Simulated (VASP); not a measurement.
# SmCu (Pm-3m) in VASP: notebook

Runs on SmCu. Level: PBE. Tasks: single point.

Program: VASP 6.6.1. These are calculated values, not measurements. Logs are shortened: lines on timing, memory, paths and dates and some standing lists are left out, and cuts for length are marked.

### Step 1. The structure

Symmetry: Pm-3m, No. 221, cubic system. Conventional cell: a = 3.522 Å, b = 3.522 Å, c = 3.522 Å, α = 90.00°, β = 90.00°, γ = 90.00°. Sm (site symmetry m-3m) is surrounded by 8 Cu at 3.05 Å. Cu (site symmetry m-3m) is surrounded by 8 Sm at 3.05 Å.

The cell comes from a database or a generator and needn't be the stable form of this composition.

### Step 2. Single point, PBE, collinear spin, ferromagnetic start

File INCAR:

```
SYSTEM = SmCu
ADDGRID = .False. ; ALGO = Normal
EDIFF = 1E-6 ; ENCUT = 460
GGA = PE ; ISIF = 2
ISMEAR = 1 ; ISPIN = 2
LASPH = .True. ; LCHARG = .False.
LMAXMIX = 6 ; LORBIT = 11
LREAL = .False. ; LWAVE = .False.
MAGMOM = 5 0.6 ; NBANDS = 25
NELM = 100 ; PREC = Normal
SIGMA = 0.15
```

File KPOINTS:

```
k-points
0
Gamma
  5 5 5
  0 0 0
```

File POSCAR:

```
SmCu
1.0
    3.5215754400      0.0000000000      0.0000000000
    0.0000000000      3.5215754400      0.0000000000
    0.0000000000      0.0000000000      3.5215754400
Sm Cu
1 1
Direct
    0.5000000000      0.5000000000      0.5000000000
    0.0000000000      0.0000000000      0.0000000000
```

Potentials or basis: VASP PAW PBE potentials, release 64 (Sm_3, Cu_pv), 4f in core.

Started as:

```console
$ cat potpaw_PBE.64/Sm_3/POTCAR potpaw_PBE.64/Cu_pv/POTCAR > POTCAR
$ mpirun -np 1 vasp_std > vasp.out
```

OUTCAR:

```text
SYSTEM = SmCu
   EDIFF = 1E-6
   ENCUT = 460
   GGA = PE
   ISIF = 2
   ISMEAR = 1
   ISPIN = 2
   LASPH = .True.
   LORBIT = 11
   LREAL = .False.
   NELM = 100
   PREC = Normal

 Found     10 irreducible k-points:

 Following reciprocal coordinates:
            Coordinates               Weight
  0.000000  0.000000  0.000000      1.000000
  0.200000  0.000000  0.000000      6.000000
  0.400000  0.000000  0.000000      6.000000
  0.200000  0.200000  0.000000     12.000000
  0.400000  0.200000  0.000000     24.000000
  0.400000  0.400000  0.000000     12.000000
   k-points           NKPTS =     10   k-points in BZ     NKDIM =     10   number of bands    NBANDS=     25
   number of dos      NEDOS =    301   number of ions     NIONS =      2
   total plane-waves  NPLWV =   5832
   dimension x,y,z NGX =    18 NGY =   18 NGZ =   18
   dimension x,y,z NGXF=    36 NGYF=   36 NGZF=   36
   ions per type =               1   1
   NGX,Y,Z   is equivalent  to a cutoff of   8.50,  8.50,  8.50 a.u.
   NGXF,Y,Z  is equivalent  to a cutoff of  16.99, 16.99, 16.99 a.u.
 SYSTEM =  SmCu
   PREC   = normal    normal or accurate (medium, high low for compatibility)
   ISTART =      0    job   : 0-new  1-cont  2-samecut
   ICHARG =      2    charge: 1-file 2-atom 10-const
   ISPIN  =      2    spin polarized calculation?
   LNONCOLLINEAR =      F non collinear calculations
   LSORBIT =      F    spin-orbit coupling
   LASPH  =      T    aspherical Exc in radial PAW
   ENCUT  =  460.0 eV  33.81 Ry    5.81 a.u.   6.16  6.16  6.16*2*pi/ulx,y,z
   NELM   =    100;   NELMIN=  2; NELMDL= -5     # of ELM steps
   EDIFF  = 0.1E-05   stopping-criterion for ELM
   LREAL  =      F    real-space projection
   EDIFFG = 0.1E-04   stopping-criterion for IOM
   NSW    =      0    number of steps for IOM
   IBRION =     -1    ionic relax: 0-MD 1-quasi-New 2-CG
   NFREE  =      0    steps in history (QN), initial steepest desc. (CG)
   ISIF   =      2    stress and relaxation
   ISYM   =      2    0-nonsym 1-usesym 2-fastsym
   POTIM  = 0.5000    time-step for ionic-motion
   TEBEG  =    0.0;   TEEND  =   0.0 temperature during run
   PSTRESS=    0.0 pullay stress
   NELECT =      28.0000    total number of electrons
   NUPDOWN=      -1.0000    fix difference up-down
   EMIN   =  10.00;   EMAX   =-10.00  energy-range for DOS
   EFERMI =   0.00;   METHOD = LEGACY
   ISMEAR =     1;   SIGMA  =   0.15  broadening in eV -4-tet -1-fermi 0-gaus
   EFERMI_NEDOS =   21; number of points for ismear=-14 and -15
   IALGO  =     38    algorithm
   IMIX   =      4    mixing-type and parameters
     AMIX     =   0.40;   BMIX     =  1.00
     AMIX_MAG =   1.60;   BMIX_MAG =  1.00
  volume/ion in A,a.u.               =      21.84       147.36
  Fermi-wavevector in a.u.,A,eV,Ry     =   1.411640  2.667612 27.112690  1.992726
  Thomas-Fermi vector in A             =   2.533470
   LORBIT       =     11    0 simple, 1 ext, 2 COOP (PROOUT), +10 PAW based schemes
   GGA     = PE    functional components
   LHFCALC =     F    Hartree Fock is set to
   AEXX    =    0.0000 exact exchange contribution
   IVDW    =     0    specifies the selected vdW correction
   LEPSILON=     F    determine dielectric tensor
   LRPA    =     F    only Hartree local field effects (RPA)
 spin polarized calculation
 Methfessel and Paxton  Order N= 1 SIGMA  =   0.15
  energy-cutoff  :      460.00
  volume of cell :       43.67
 maximum number of plane-waves:       988
   NGX = 13   NGY = 13   NGZ = 13

 number of electron      27.9999960 magnetization      -0.0000064

 number of electron      27.9999960 magnetization       0.0003118

 Free energy of the ion-electron system (eV)
  ---------------------------------------------------
  ext. energy  EPLUGINS =         0.00000000
  ---------------------------------------------------
  free energy    TOTEN  =        -8.75738993 eV

  energy without entropy =       -8.75696929  energy(sigma->0) =       -8.75724971

 E-fermi :   4.3097     XC(G=0): -10.8978

 val. band max:        4.2461385587   @ k =   0.4000   0.4000   0.2000
 cond. band min:       4.4253058703   @ k =   0.4000   0.0000   0.0000
 fundamental gap:      0.1791673117
 Fermi energy:         4.3097221540

 spin component 1

 k-point     1 :       0.0000    0.0000    0.0000
  band No.  band energies     occupation
      1     -65.7974      1.00000
      2     -65.7974      1.00000
      3     -65.7974      1.00000
      4     -36.8282      1.00000
      5     -15.9731      1.00000
      6     -15.9731      1.00000
[... 17 lines left out ...]
     24      17.9601      0.00000
     25      18.8983      0.00000
[... 117 lines left out ...]
      3     -65.7974      1.00000
      4     -36.7465      1.00000
      5     -16.4891      1.00000
      6     -16.4788      1.00000
[... 17 lines left out ...]
     24      16.8351      0.00000
     25      19.9872      0.00000

 [... further k-points ...]

 spin component 2

 k-point     1 :       0.0000    0.0000    0.0000
  band No.  band energies     occupation
      1     -65.7973      1.00000
      2     -65.7973      1.00000
      3     -65.7973      1.00000
      4     -36.8282      1.00000
      5     -15.9732      1.00000
      6     -15.9732      1.00000
[... 17 lines left out ...]
     24      17.9601      0.00000
     25      18.8985      0.00000
[... 117 lines left out ...]
      3     -65.7973      1.00000
      4     -36.7465      1.00000
      5     -16.4891      1.00000
      6     -16.4789      1.00000
[... 17 lines left out ...]
     24      16.8353      0.00000
     25      19.9874      0.00000

 [... further k-points ...]
[... 5 lines left out ...]
  --------------------------------------------------------------------------------------
  -------------------------------------------------------------------------------------
  Total        0.5313446      0.5313446      0.5313446     -0.0000000     -0.0000000     -0.0000000
  in kB       19.4928728     19.4928728     19.4928728     -0.0000000     -0.0000000     -0.0000000
  external PRESSURE =      19.4928728 kB  Pullay stress =       0.0000000 kB

 VOLUME and BASIS-vectors are now :
 -----------------------------------------------------------------------------
  energy-cutoff  :      460.00
  volume of cell :       43.67
      direct lattice vectors                 reciprocal lattice vectors
     3.521575440  0.000000000  0.000000000     0.283963816  0.000000000  0.000000000
     0.000000000  3.521575440  0.000000000     0.000000000  0.283963816  0.000000000
     0.000000000  0.000000000  3.521575440     0.000000000  0.000000000  0.283963816

 POSITION                                       TOTAL-FORCE (eV/Angst)
 -----------------------------------------------------------------------------------
      1.76079      1.76079      1.76079         0.000000      0.000000      0.000000
      0.00000      0.00000      0.00000         0.000000      0.000000      0.000000
 -----------------------------------------------------------------------------------
    total drift:                                0.000000     -0.000000     -0.000000

  FREE ENERGIE OF THE ION-ELECTRON SYSTEM (eV)
  ---------------------------------------------------
  free  energy   TOTEN  =        -8.7573899289 eV

  energy  without entropy=       -8.7569692867  energy(sigma->0) =       -8.75724971

 total charge

# of ion       s       p       d       tot
------------------------------------------
    1        2.209   5.927   0.908   9.044
    2        0.365   6.139   8.824  15.329
--------------------------------------------------
tot          2.574  12.066   9.732  24.373

 magnetization (x)

# of ion       s       p       d       tot
------------------------------------------
    1        0.000   0.000   0.000   0.000
    2        0.000   0.000   0.000   0.000
--------------------------------------------------
tot          0.000   0.000   0.000   0.000
```

OSZICAR:

```text
N       E                     dE             d eps       ncg     rms          rms(c)
DAV:   1     0.236721671006E+03    0.23672E+03   -0.15803E+04  1128   0.112E+03
DAV:   2    -0.871545514472E+00   -0.23759E+03   -0.22832E+03  1082   0.353E+02
DAV:   3    -0.770067622219E+01   -0.68291E+01   -0.67371E+01  1177   0.687E+01
DAV:   4    -0.778648459182E+01   -0.85808E-01   -0.85756E-01  1080   0.754E+00
DAV:   5    -0.778880708613E+01   -0.23225E-02   -0.23224E-02  1132   0.126E+00    0.227E+01
DAV:   6    -0.152995782809E+02   -0.75108E+01   -0.10997E+02  1172   0.102E+02    0.361E+01
DAV:   7    -0.964752959942E+01    0.56520E+01   -0.11872E+01  1153   0.356E+01    0.810E+00
DAV:   8    -0.878282652822E+01    0.86470E+00   -0.23855E+00  1164   0.158E+01    0.242E+00
DAV:   9    -0.876123564989E+01    0.21591E-01   -0.16467E-01  1139   0.259E+00    0.118E+00
DAV:  10    -0.875705671491E+01    0.41789E-02   -0.32536E-02  1234   0.117E+00    0.470E-01
DAV:  11    -0.875732820320E+01   -0.27149E-03   -0.26423E-03  1059   0.369E-01    0.139E-01
DAV:  12    -0.875734201016E+01   -0.13807E-04   -0.38283E-04  1209   0.143E-01    0.673E-02
DAV:  13    -0.875738666535E+01   -0.44655E-04   -0.82188E-05  1038   0.960E-02    0.204E-02
DAV:  14    -0.875739046902E+01   -0.38037E-05   -0.33679E-06  1068   0.198E-02    0.103E-02
DAV:  15    -0.875738992889E+01    0.54013E-06   -0.79587E-07   732   0.663E-03
   1 F= -.87573899E+01 E0= -.87572497E+01  d E =-.420642E-03  mag=     0.0001
```

Run time: 15 s. Hardware: 1 thread of AMD EPYC 7R43 (Zen 3), shared host; peak memory 0.09 GiB.

These settings aren't checked as converged: the numbers below hold their error.

Results:

| Property | Result |
| --- | --- |
| Free energy | -8.7574 eV |
| Pressure | 1.9 GPa |
| Band gap on the k mesh | none (metal or under the smearing width) |
| Net moment | 0.00 μB per cell |
| Valence electrons inside the program's atomic spheres | Sm 9.04; Cu 15.33 |

Caveat: the cutoff is under 1.25 times the usual one of these potentials, so pressure, stress and relaxed cells hold a basis-set (Pulay) error; the magnetic or orbital state may not be the lowest; spin-orbit coupling is left out, which moves the levels of the heavy elements; the 4f electrons are frozen in the core as for a trivalent ion, so they carry no moment and show no levels.

### Step 3. Single point, PBE, collinear spin, ferromagnetic start

INCAR, as its differences from that of step 2:

```diff
@@ -7,5 +7,5 @@
 LMAXMIX = 6 ; LORBIT = 11
-LREAL = .False. ; LWAVE = .False.
+LREAL = Auto ; LWAVE = .False.
 MAGMOM = 5 0.6 ; NBANDS = 25
-NELM = 100 ; PREC = Normal
+NELM = 100 ; PREC = Accurate
 SIGMA = 0.15
```

KPOINTS is that of step 2.

POSCAR is that of step 2.

Potentials or basis: VASP PAW PBE potentials, release 64 (Sm_3, Cu_pv), 4f in core.

Started as:

```console
$ cat potpaw_PBE.64/Sm_3/POTCAR potpaw_PBE.64/Cu_pv/POTCAR > POTCAR
$ mpirun -np 1 vasp_std > vasp.out
```

OUTCAR:

```text
SYSTEM = SmCu
   EDIFF = 1E-6
   ENCUT = 460
   GGA = PE
   ISIF = 2
   ISMEAR = 1
   ISPIN = 2
   LASPH = .True.
   LORBIT = 11
   LREAL = Auto
   NELM = 100
   PREC = Accurate

 Found     10 irreducible k-points:

 Following reciprocal coordinates:
            Coordinates               Weight
  0.000000  0.000000  0.000000      1.000000
  0.200000  0.000000  0.000000      6.000000
  0.400000  0.000000  0.000000      6.000000
  0.200000  0.200000  0.000000     12.000000
  0.400000  0.200000  0.000000     24.000000
  0.400000  0.400000  0.000000     12.000000
   k-points           NKPTS =     10   k-points in BZ     NKDIM =     10   number of bands    NBANDS=     25
   number of dos      NEDOS =    301   number of ions     NIONS =      2
   total plane-waves  NPLWV =  21952
   dimension x,y,z NGX =    28 NGY =   28 NGZ =   28
   dimension x,y,z NGXF=    56 NGYF=   56 NGZF=   56
   ions per type =               1   1
   NGX,Y,Z   is equivalent  to a cutoff of  13.22, 13.22, 13.22 a.u.
   NGXF,Y,Z  is equivalent  to a cutoff of  26.44, 26.44, 26.44 a.u.
 SYSTEM =  SmCu
   PREC   = accura    normal or accurate (medium, high low for compatibility)
   ISTART =      0    job   : 0-new  1-cont  2-samecut
   ICHARG =      2    charge: 1-file 2-atom 10-const
   ISPIN  =      2    spin polarized calculation?
   LNONCOLLINEAR =      F non collinear calculations
   LSORBIT =      F    spin-orbit coupling
   LASPH  =      T    aspherical Exc in radial PAW
   ENCUT  =  460.0 eV  33.81 Ry    5.81 a.u.   6.16  6.16  6.16*2*pi/ulx,y,z
   NELM   =    100;   NELMIN=  2; NELMDL= -5     # of ELM steps
   EDIFF  = 0.1E-05   stopping-criterion for ELM
   LREAL  =      T    real-space projection
   EDIFFG = 0.1E-04   stopping-criterion for IOM
   NSW    =      0    number of steps for IOM
   IBRION =     -1    ionic relax: 0-MD 1-quasi-New 2-CG
   NFREE  =      0    steps in history (QN), initial steepest desc. (CG)
   ISIF   =      2    stress and relaxation
   ISYM   =      2    0-nonsym 1-usesym 2-fastsym
   POTIM  = 0.5000    time-step for ionic-motion
   TEBEG  =    0.0;   TEEND  =   0.0 temperature during run
   PSTRESS=    0.0 pullay stress
   NELECT =      28.0000    total number of electrons
   NUPDOWN=      -1.0000    fix difference up-down
   EMIN   =  10.00;   EMAX   =-10.00  energy-range for DOS
   EFERMI =   0.00;   METHOD = LEGACY
   ISMEAR =     1;   SIGMA  =   0.15  broadening in eV -4-tet -1-fermi 0-gaus
   EFERMI_NEDOS =   21; number of points for ismear=-14 and -15
   IALGO  =     38    algorithm
[... 28 lines left out ...]
  ext. energy  EPLUGINS =         0.00000000
  ---------------------------------------------------
  free energy    TOTEN  =        -8.75717419 eV

  energy without entropy =       -8.75675491  energy(sigma->0) =       -8.75703443

 E-fermi :   4.3096     XC(G=0): -10.8979

 val. band max:        4.2460436105   @ k =   0.4000   0.4000   0.2000
 cond. band min:       4.4252369951   @ k =   0.4000   0.0000   0.0000
 fundamental gap:      0.1791933845
 Fermi energy:         4.3096247675

 spin component 1

 k-point     1 :       0.0000    0.0000    0.0000
  band No.  band energies     occupation
      1     -65.7975      1.00000
      2     -65.7975      1.00000
      3     -65.7975      1.00000
      4     -36.8283      1.00000
      5     -15.9733      1.00000
      6     -15.9733      1.00000
[... 157 lines left out ...]
     24      16.8350      0.00000
     25      19.9871      0.00000

 [... further k-points ...]

 spin component 2

 k-point     1 :       0.0000    0.0000    0.0000
  band No.  band energies     occupation
      1     -65.7974      1.00000
      2     -65.7974      1.00000
      3     -65.7974      1.00000
      4     -36.8283      1.00000
      5     -15.9733      1.00000
      6     -15.9733      1.00000
[... 157 lines left out ...]
     24      16.8352      0.00000
     25      19.9873      0.00000

 [... further k-points ...]
[... 5 lines left out ...]
  --------------------------------------------------------------------------------------
  -------------------------------------------------------------------------------------
  Total        0.5195181      0.5195181      0.5195181      0.0000000      0.0000000      0.0000000
  in kB       19.0590074     19.0590074     19.0590074      0.0000000      0.0000000      0.0000000
  external PRESSURE =      19.0590074 kB  Pullay stress =       0.0000000 kB

 VOLUME and BASIS-vectors are now :
 -----------------------------------------------------------------------------
  energy-cutoff  :      460.00
  volume of cell :       43.67
      direct lattice vectors                 reciprocal lattice vectors
     3.521575440  0.000000000  0.000000000     0.283963816  0.000000000  0.000000000
     0.000000000  3.521575440  0.000000000     0.000000000  0.283963816  0.000000000
     0.000000000  0.000000000  3.521575440     0.000000000  0.000000000  0.283963816

 POSITION                                       TOTAL-FORCE (eV/Angst)
 -----------------------------------------------------------------------------------
      1.76079      1.76079      1.76079         0.000000      0.000000      0.000000
      0.00000      0.00000      0.00000         0.000000      0.000000      0.000000
 -----------------------------------------------------------------------------------
    total drift:                               -0.000000      0.000000      0.000000

  FREE ENERGIE OF THE ION-ELECTRON SYSTEM (eV)
  ---------------------------------------------------
  free  energy   TOTEN  =        -8.7571741939 eV

  energy  without entropy=       -8.7567549140  energy(sigma->0) =       -8.75703443

 total charge

# of ion       s       p       d       tot
------------------------------------------
    1        2.209   5.927   0.908   9.044
    2        0.365   6.139   8.825  15.329
--------------------------------------------------
tot          2.574  12.066   9.732  24.373

 magnetization (x)

# of ion       s       p       d       tot
------------------------------------------
    1        0.000   0.000   0.000   0.000
    2        0.000   0.000   0.000   0.000
--------------------------------------------------
tot          0.000   0.000   0.000   0.000
```

OSZICAR:

```text
N       E                     dE             d eps       ncg     rms          rms(c)
DAV:   1     0.236722152167E+03    0.23672E+03   -0.15803E+04  1128   0.112E+03
DAV:   2    -0.872145438193E+00   -0.23759E+03   -0.22832E+03  1082   0.353E+02
DAV:   3    -0.770087209568E+01   -0.68287E+01   -0.67367E+01  1177   0.687E+01
DAV:   4    -0.778669200986E+01   -0.85820E-01   -0.85768E-01  1080   0.754E+00
DAV:   5    -0.778901554990E+01   -0.23235E-02   -0.23235E-02  1132   0.126E+00    0.227E+01
DAV:   6    -0.152995816172E+02   -0.75106E+01   -0.10998E+02  1172   0.102E+02    0.361E+01
DAV:   7    -0.964718006969E+01    0.56524E+01   -0.11873E+01  1153   0.356E+01    0.809E+00
DAV:   8    -0.878262094901E+01    0.86456E+00   -0.23855E+00  1164   0.158E+01    0.242E+00
DAV:   9    -0.876095243641E+01    0.21669E-01   -0.16500E-01  1139   0.259E+00    0.117E+00
DAV:  10    -0.875684170497E+01    0.41107E-02   -0.32642E-02  1234   0.117E+00    0.467E-01
DAV:  11    -0.875711391197E+01   -0.27221E-03   -0.26643E-03  1059   0.373E-01    0.139E-01
DAV:  12    -0.875712691266E+01   -0.13001E-04   -0.37400E-04  1210   0.140E-01    0.673E-02
DAV:  13    -0.875717096560E+01   -0.44053E-04   -0.81259E-05  1038   0.954E-02    0.204E-02
DAV:  14    -0.875717473175E+01   -0.37661E-05   -0.33430E-06  1068   0.197E-02    0.103E-02
DAV:  15    -0.875717419393E+01    0.53782E-06   -0.79759E-07   733   0.665E-03
   1 F= -.87571742E+01 E0= -.87570344E+01  d E =-.419280E-03  mag=     0.0001
```

Wall time 64 s (1 thread of AMD EPYC 7R43 (Zen 3), shared host); peak memory 0.14 GiB.

These settings aren't checked as converged: the numbers below hold their error.

Results:

```
Free energy                                           : -8.7572 eV
Pressure                                              : 1.9 GPa
Band gap on the k mesh                                : none (metal or under the smearing width)
Net moment                                            : 0.00 μB per cell
Valence electrons inside the program's atomic spheres : Sm 9.04; Cu 15.33
```

Caveat: the cutoff is under 1.25 times the usual one of these potentials, so pressure, stress and relaxed cells hold a basis-set (Pulay) error; the magnetic or orbital state may not be the lowest; spin-orbit coupling is left out, which moves the levels of the heavy elements; the 4f electrons are frozen in the core as for a trivalent ion, so they carry no moment and show no levels.

(Part 1 of 2 ends here.)
